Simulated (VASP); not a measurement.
# TaGe2 (P6_222) in VASP: a series of runs

One crystal, TaGe2, is run at these levels: LDA, LDA+U; tasks: single point.

All numbers are computed with VASP 6.6.1; they aren't measurements. Logs are shortened: lines on timing, memory, paths and dates and some standing lists are left out, and cuts for length are marked.

## Step 1: The crystal as given

The structure is hexagonal, space group P6_222 (No. 180). The conventional cell has a = 4.955 Å, b = 4.955 Å, c = 6.754 Å, α = 90.00°, β = 90.00°, γ = 120.00°. Around Ge (site symmetry 2) lie 5 Ge at 2.66 to 2.88 Å and 5 Ta at 2.67 to 2.88 Å. Ta (site symmetry 222) is surrounded by 10 Ge at 2.67 to 2.88 Å.

## Step 2: Single point, LDA

The input, INCAR:

```
  PREC = Accurate
  ENCUT = 520
  EDIFF = 1E-6
  ISMEAR = -1
  SIGMA = 0.1
  LREAL = False
  LASPH = True
  NELM = 100
  ALGO = Fast
  ISIF = 2
  LWAVE = False
  LCHARG = False
  NBANDS = 68
```

The input, KPOINTS:

```
regular mesh
0
Gamma
  4 4 3
```

The input, POSCAR:

```
TaGe2
1.0
    4.9554561400      0.0000000000      0.0000000000
   -2.4777280700      4.2915474500      0.0000000000
    0.0000000000      0.0000000000      6.7537909700
Ge Ta
6 3
Direct
    0.1640000000      0.3280000000      0.5000000000
    0.8360000000      0.1640000000      0.8333300000
    0.6720000000      0.8360000000      0.1666700000
    0.8360000000      0.6720000000      0.5000000000
    0.1640000000      0.8360000000      0.8333300000
    0.3280000000      0.1640000000      0.1666700000
    0.5000000000      0.0000000000      0.5000000000
    0.5000000000      0.5000000000      0.8333300000
    0.0000000000      0.5000000000      0.1666700000
```

Potentials or basis: VASP PAW LDA potentials, release 64 (Ge_d, Ta_pv).

On the command line:

```console
$ cat potpaw_LDA.64/Ge_d/POTCAR potpaw_LDA.64/Ta_pv/POTCAR > POTCAR
$ mpirun -np 1 vasp_std > vasp.out
```

OUTCAR:

```text
PREC = Accurate
   ENCUT = 520
   EDIFF = 1E-6
   ISMEAR = -1
   LREAL = False
   LASPH = True
   NELM = 100
   ISIF = 2

 ion  position               nearest neighbor table
   1  0.164  0.328  0.500-   2 2.66   6 2.66   8 2.67   9 2.67   4 2.82   7 2.85   7 2.85   7 2.88
                             4 2.88   4 2.88
   2  0.836  0.164  0.833-   1 2.66   3 2.66   7 2.67   9 2.67   5 2.82   8 2.85   8 2.85   8 2.88
                             5 2.88   5 2.88
   3  0.672  0.836  0.167-   4 2.66   2 2.66   7 2.67   8 2.67   6 2.82   9 2.85   9 2.85   9 2.88
                             6 2.88   6 2.88
   4  0.836  0.672  0.500-   3 2.66   5 2.66   8 2.67   9 2.67   1 2.82   7 2.85   7 2.85   7 2.88
                             1 2.88   1 2.88
   5  0.164  0.836  0.833-   4 2.66   6 2.66   7 2.67   9 2.67   2 2.82   8 2.85   8 2.85   8 2.88
                             2 2.88   2 2.88
   6  0.328  0.164  0.167-   1 2.66   5 2.66   7 2.67   8 2.67   3 2.82   9 2.85   9 2.85   9 2.88
                             3 2.88   3 2.88
   7  0.500  0.000  0.500-   2 2.67   3 2.67   5 2.67   6 2.67   4 2.85   1 2.85   1 2.85   4 2.85
                             1 2.88   4 2.88   8 3.35   8 3.35   9 3.35   9 3.35
   8  0.500  0.500  0.833-   1 2.67   4 2.67   3 2.67   6 2.67   2 2.85   5 2.85   5 2.85   2 2.85
                             5 2.88   2 2.88   7 3.35   7 3.35   9 3.35   9 3.35
   9  0.000  0.500  0.167-   1 2.67   4 2.67   2 2.67   5 2.67   6 2.85   3 2.85   6 2.85   3 2.85
                             3 2.88   6 2.88   7 3.35   7 3.35   8 3.35   8 3.35

  LATTYP: Found a hexagonal cell.
 ALAT       =     4.9554561400
 C/A-ratio  =     1.3628999590

  Lattice vectors:

 A1 = (   4.9554561400,   0.0000000000,   0.0000000000)
 A2 = (  -2.4777280700,   4.2915474500,   0.0000000000)
 A3 = (   0.0000000000,   0.0000000000,   6.7537909700)

Analysis of symmetry for initial positions (statically):
=====================================================================
 Subroutine PRICEL returns:
 Original cell was already a primitive cell.

 Routine SETGRP: Setting up the symmetry group for a
 hexagonal supercell.

 Subroutine GETGRP returns: Found  4 space group operations
 (whereof  4 operations were pure point group operations)
 out of a pool of 24 trial point group operations.

The static configuration has the point symmetry D_2 .

Analysis of symmetry for dynamics (positions and initial velocities):
=====================================================================
 Subroutine PRICEL returns:
 Original cell was already a primitive cell.

 Routine SETGRP: Setting up the symmetry group for a
 hexagonal supercell.

 Subroutine GETGRP returns: Found  4 space group operations
 (whereof  4 operations were pure point group operations)
 out of a pool of 24 trial point group operations.

The dynamic configuration has the point symmetry D_2 .

 Subroutine INISYM returns: Found  4 space group operations
 (whereof  4 operations are pure point group operations),
 and found     1 'primitive' translations

----------------------------------------------------------------------------------------

                                     Primitive cell

  volume of cell :     143.6300

  direct lattice vectors                    reciprocal lattice vectors
     4.955456140  0.000000000  0.000000000     0.201797770  0.116508091  0.000000000
    -2.477728070  4.291547450  0.000000000     0.000000000  0.233016182  0.000000000
     0.000000000  0.000000000  6.753790970     0.000000000  0.000000000  0.148064991

  length of vectors
     4.955456140  4.955453148  6.753790970     0.233016041  0.233016182  0.148064991

  position of ions in fractional coordinates (direct lattice)
     0.164000000  0.328000000  0.500000000
     0.836000000  0.164000000  0.833330000
     0.672000000  0.836000000  0.166670000
     0.836000000  0.672000000  0.500000000
     0.164000000  0.836000000  0.833330000
     0.328000000  0.164000000  0.166670000
     0.500000000  0.000000000  0.500000000
     0.500000000  0.500000000  0.833330000
     0.000000000  0.500000000  0.166670000

  ion indices of the primitive-cell ions
   primitive index   ion index
                 1           1
                 2           2
                 3           3
                 4           4
                 5           5
                 6           6
                 7           7
                 8           8
                 9           9

----------------------------------------------------------------------------------------

 KPOINTS: regular mesh

Automatic generation of k-mesh.
 Grid dimensions read from file:
 generate k-points for:    4    4    3

 Generating k-lattice:

  Cartesian coordinates                     Fractional coordinates (reciprocal lattice)
     0.050449443  0.029127023  0.000000000     0.250000000  0.000000000  0.000000000
     0.000000000  0.058254045  0.000000000     0.000000000  0.250000000  0.000000000
     0.000000000  0.000000000  0.049354997     0.000000000  0.000000000  0.333333333

  Length of vectors
     0.058254010  0.058254045  0.049354997

  Shift w.r.t. Gamma in fractional coordinates (k-lattice)
     0.000000000  0.000000000  0.000000000

 Subroutine IBZKPT returns following result:
 ===========================================

 Found     14 irreducible k-points:

 Following reciprocal coordinates:
            Coordinates               Weight
  0.000000  0.000000  0.000000      1.000000
  0.250000  0.000000  0.000000      4.000000
  0.000000  0.250000  0.000000      2.000000
  0.500000  0.000000  0.000000      2.000000
  0.000000  0.500000  0.000000      1.000000
  0.250000  0.250000  0.000000      4.000000
  0.500000  0.250000  0.000000      2.000000
  0.000000  0.000000  0.333333      2.000000
  0.250000  0.000000  0.333333      8.000000
  0.000000  0.250000  0.333333      4.000000
  0.500000  0.000000  0.333333      4.000000
  0.000000  0.500000  0.333333      2.000000
  0.250000  0.250000  0.333333      8.000000
  0.500000  0.250000  0.333333      4.000000
   k-points           NKPTS =     14   k-points in BZ     NKDIM =     14   number of bands    NBANDS=     68
   number of dos      NEDOS =    301   number of ions     NIONS =      9
   total plane-waves  NPLWV =  80000
   dimension x,y,z NGX =    40 NGY =   40 NGZ =   50
   dimension x,y,z NGXF=    80 NGYF=   80 NGZF=  100
   ions per type =               6   3
   NGX,Y,Z   is equivalent  to a cutoff of  13.42, 13.42, 12.31 a.u.
   NGXF,Y,Z  is equivalent  to a cutoff of  26.84, 26.84, 24.62 a.u.
 SYSTEM =  unknown system
   PREC   = accura    normal or accurate (medium, high low for compatibility)
   ISTART =      0    job   : 0-new  1-cont  2-samecut
   ICHARG =      2    charge: 1-file 2-atom 10-const
   ISPIN  =      1    spin polarized calculation?
   LNONCOLLINEAR =      F non collinear calculations
   LSORBIT =      F    spin-orbit coupling
   LASPH  =      T    aspherical Exc in radial PAW
   ENCUT  =  520.0 eV  38.22 Ry    6.18 a.u.   9.21  9.21 12.56*2*pi/ulx,y,z
   NELM   =    100;   NELMIN=  2; NELMDL= -5     # of ELM steps
   EDIFF  = 0.1E-05   stopping-criterion for ELM
   LREAL  =      F    real-space projection
   EDIFFG = 0.1E-04   stopping-criterion for IOM
   NSW    =      0    number of steps for IOM
   IBRION =     -1    ionic relax: 0-MD 1-quasi-New 2-CG
   NFREE  =      0    steps in history (QN), initial steepest desc. (CG)
   ISIF   =      2    stress and relaxation
   ISYM   =      2    0-nonsym 1-usesym 2-fastsym
   POTIM  = 0.5000    time-step for ionic-motion
   TEBEG  =    0.0;   TEEND  =   0.0 temperature during run
   PSTRESS=    0.0 pullay stress
   NELECT =     117.0000    total number of electrons
   NUPDOWN=      -1.0000    fix difference up-down
   EMIN   =  10.00;   EMAX   =-10.00  energy-range for DOS
   EFERMI =   0.00;   METHOD = LEGACY
   ISMEAR =    -1;   SIGMA  =   0.10  broadening in eV -4-tet -1-fermi 0-gaus
   EFERMI_NEDOS =   21; number of points for ismear=-14 and -15
   IALGO  =     68    algorithm
   IMIX   =      4    mixing-type and parameters
     AMIX     =   0.40;   BMIX     =  1.00
     AMIX_MAG =   1.60;   BMIX_MAG =  1.00
  volume/ion in A,a.u.               =      15.96       107.70
  Fermi-wavevector in a.u.,A,eV,Ry     =   1.528933  2.889264 31.805462  2.337635
  Thomas-Fermi vector in A             =   2.636623
   LORBIT       =      0    0 simple, 1 ext, 2 COOP (PROOUT), +10 PAW based schemes
   GGA     = CA    functional components
   LHFCALC =     F    Hartree Fock is set to
   AEXX    =    0.0000 exact exchange contribution
   IVDW    =     0    specifies the selected vdW correction
   LEPSILON=     F    determine dielectric tensor
   LRPA    =     F    only Hartree local field effects (RPA)
 non-spin polarized calculation
 RMM-DIIS sequential band-by-band and
  energy-cutoff  :      520.00
  volume of cell :      143.63
 maximum number of plane-waves:      3907
 NGX is ok and might be reduce to    40
   NGX = 19   NGY = 19   NGZ = 25

 number of electron     117.0000005 magnetization

 Free energy of the ion-electron system (eV)
  ---------------------------------------------------
  ext. energy  EPLUGINS =         0.00000000
  ---------------------------------------------------
  free energy    TOTEN  =       -72.49036940 eV

  energy without entropy =      -72.37035344  energy(sigma->0) =      -72.43036142

 E-fermi :   8.1430     XC(G=0): -12.8014

 val. band max:        8.1122357615   @ k =   0.0000   0.2500   0.3333
 cond. band min:       8.1763807046   @ k =   0.5000   0.0000   0.0000
 fundamental gap:      0.0641449431
 Fermi energy:         8.1429903313

 k-point     1 :       0.0000    0.0000    0.0000
  band No.  band energies     occupation
      1     -26.5332      2.00000
      2     -26.5331      2.00000
      3     -26.5256      2.00000
      4     -26.4767      2.00000
      5     -26.4767      2.00000
      6     -26.4156      2.00000
[... 60 lines left out ...]
     67      11.7803      0.00000
     68      11.8831      0.00000
[... 921 lines left out ...]
     67      11.3641      0.00000
     68      11.5759      0.00000

------------------------ aborting loop because EDIFF is reached ----------------------------------------

  FORCE on cell =-STRESS in cart. coord.  units (eV):
  Direction    XX          YY          ZZ          XY          YZ          ZX
  --------------------------------------------------------------------------------------
  -------------------------------------------------------------------------------------
  Total       -3.8780384     -3.8792199     -4.7657809      0.0000000      0.0000000      0.0000000
  in kB      -43.2591040    -43.2722831    -53.1617763      0.0000000      0.0000000      0.0000000
  external PRESSURE =     -46.5643878 kB  Pullay stress =       0.0000000 kB

 VOLUME and BASIS-vectors are now :
 -----------------------------------------------------------------------------
  energy-cutoff  :      520.00
  volume of cell :      143.63
      direct lattice vectors                 reciprocal lattice vectors
     4.955456140  0.000000000  0.000000000     0.201797770  0.116508091  0.000000000
    -2.477728070  4.291547450  0.000000000     0.000000000  0.233016182  0.000000000
     0.000000000  0.000000000  6.753790970     0.000000000  0.000000000  0.148064991

 POSITION                                       TOTAL-FORCE (eV/Angst)
 -----------------------------------------------------------------------------------
      0.00000      1.40763      3.37690         0.000000      0.018306     -0.000000
      3.73641      0.70381      5.62814        -0.015602      0.009086      0.001257
      1.25869      3.58773      1.12565        -0.015602     -0.009086     -0.001257
      2.47773      2.88392      3.37690        -0.000000     -0.018306     -0.000000
     -1.25869      3.58773      5.62814         0.015602     -0.009086      0.001257
      1.21904      0.70381      1.12565         0.015602      0.009086     -0.001257
      2.47773      0.00000      3.37690         0.000000      0.000000     -0.000000
      1.23886      2.14577      5.62814        -0.000000      0.000000      0.000352
     -1.23886      2.14577      1.12565         0.000000      0.000000     -0.000352
 -----------------------------------------------------------------------------------
    total drift:                               -0.000000     -0.000000     -0.000000

  FREE ENERGIE OF THE ION-ELECTRON SYSTEM (eV)
  ---------------------------------------------------
  free  energy   TOTEN  =       -72.4903694002 eV

  energy  without entropy=      -72.3703534426  energy(sigma->0) =      -72.43036142
```

Run time: 3 min. Hardware: 1 thread of AMD EPYC 9R45 (Zen 5), shared host; peak memory 0.24 GiB.

What came out:

| Property | Result |
| --- | --- |
| Free energy | -72.4904 eV |
| Pressure | -4.7 GPa |
| Largest force | 0.018 eV/Å |
| Band gap on the k mesh | none (metal or under the smearing width) |

Forces in eV/Å, atoms in the order of the input:
```
Ge   0.000  0.018  0.000
Ge  -0.016  0.009  0.001
Ge  -0.016 -0.009 -0.001
Ge   0.000 -0.018  0.000
Ge   0.016 -0.009  0.001
Ge   0.016  0.009 -0.001
Ta   0.000  0.000  0.000
Ta   0.000  0.000  0.000
Ta   0.000  0.000  0.000
```

Levels at points of the mesh, in eV from the Fermi level:
| k point | band 56 | band 57 | band 58 | band 59 | band 60 | band 61 | band 62 | band 63 |
| --- | --- | --- | --- | --- | --- | --- | --- | --- |
| (0.00, 0.00, 0.00) | -2.40 | -2.22 | -2.22 | -1.55 | 0.83 | 2.32 | 2.60 | 2.60 |
| (0.50, 0.00, 0.00) | -1.16 | -0.58 | 0.03 | 0.05 | 0.73 | 0.82 | 1.25 | 1.77 |
| (0.00, 0.50, 0.00) | -1.16 | -0.58 | 0.03 | 0.05 | 0.73 | 0.82 | 1.25 | 1.77 |

Caveat: the k mesh is coarse (spacing up to 0.37 Å⁻¹), so the values aren't converged. The run has no spin-orbit coupling, so splittings on Ta are missing.

## Step 3: Single point, LDA+U

The input, INCAR:

```
PREC = Accurate
ENCUT = 520
EDIFF = 1E-6
ISMEAR = -1
SIGMA = 0.1
LREAL = False
LASPH = True
NELM = 150
ALGO = Fast
ISIF = 2
LWAVE = False
LCHARG = False
LMAXMIX = 4
LDAU = True
LDAUTYPE = 2
LDAUL = -1 2
LDAUU = 0 3
LDAUJ = 0 0
LDAUPRINT = 1
GGA = CA
NBANDS = 68
```

KPOINTS is that of step 2.

POSCAR is that of step 2.

Potentials or basis: VASP PAW LDA potentials, release 64 (Ge_d, Ta_pv).

On the command line:

```console
$ cat potpaw_LDA.64/Ge_d/POTCAR potpaw_LDA.64/Ta_pv/POTCAR > POTCAR
$ mpirun -np 1 vasp_std > vasp.out
```

It took 2.6 min on 1 thread of AMD EPYC 9R45 (Zen 5), shared host; peak memory 0.24 GiB.

The run converged. Its results:

```yaml
Free_energy: -64.1606 eV
Pressure: -1.3 GPa
Largest_force: 0.048 eV/Å
Band_gap_on_the_k_mesh: none (metal or under the smearing width)
```

Forces in eV/Å, atoms in the order of the input:
```
Ge   0.000 -0.048  0.000
Ge   0.041 -0.024  0.001
Ge   0.041  0.024 -0.001
Ge   0.000  0.048  0.000
Ge  -0.041  0.024  0.001
Ge  -0.041 -0.024 -0.001
Ta   0.000  0.000  0.000
Ta   0.000  0.000  0.000
Ta   0.000  0.000  0.000
```

Stress tensor (GPa, compression positive):
```
-0.91  0.00  0.00
 0.00 -0.91  0.00
 0.00  0.00 -2.05
```

Levels at points of the mesh, in eV from the Fermi level:
| k point | band 57 | band 58 | band 59 | band 60 | band 61 | band 62 |
| --- | --- | --- | --- | --- | --- | --- |
| (0.00, 0.00, 0.00) | -2.29 | -2.29 | -1.75 | 0.87 | 2.28 | 2.53 |
| (0.50, 0.00, 0.00) | -0.55 | -0.02 | 0.07 | 0.63 | 0.88 | 1.19 |
| (0.00, 0.50, 0.00) | -0.55 | -0.02 | 0.07 | 0.63 | 0.88 | 1.19 |

Eigenvalues of the final occupation matrices:
```
    site  spin  trace               eigenvalues
site 7 d     1   1.20  0.22 0.23 0.23 0.24 0.27
site 7 d     2   1.20  0.22 0.23 0.23 0.24 0.27
site 8 d     1   1.20  0.22 0.23 0.23 0.24 0.27
site 8 d     2   1.20  0.22 0.23 0.23 0.24 0.27
site 9 d     1   1.20  0.22 0.23 0.23 0.24 0.27
site 9 d     2   1.20  0.22 0.23 0.23 0.24 0.27
```

Caveat: the k mesh is coarse (spacing up to 0.37 Å⁻¹), so the values aren't converged; U without spin polarisation on a metal has little footing; the U is typed as a test and isn't derived for this compound.
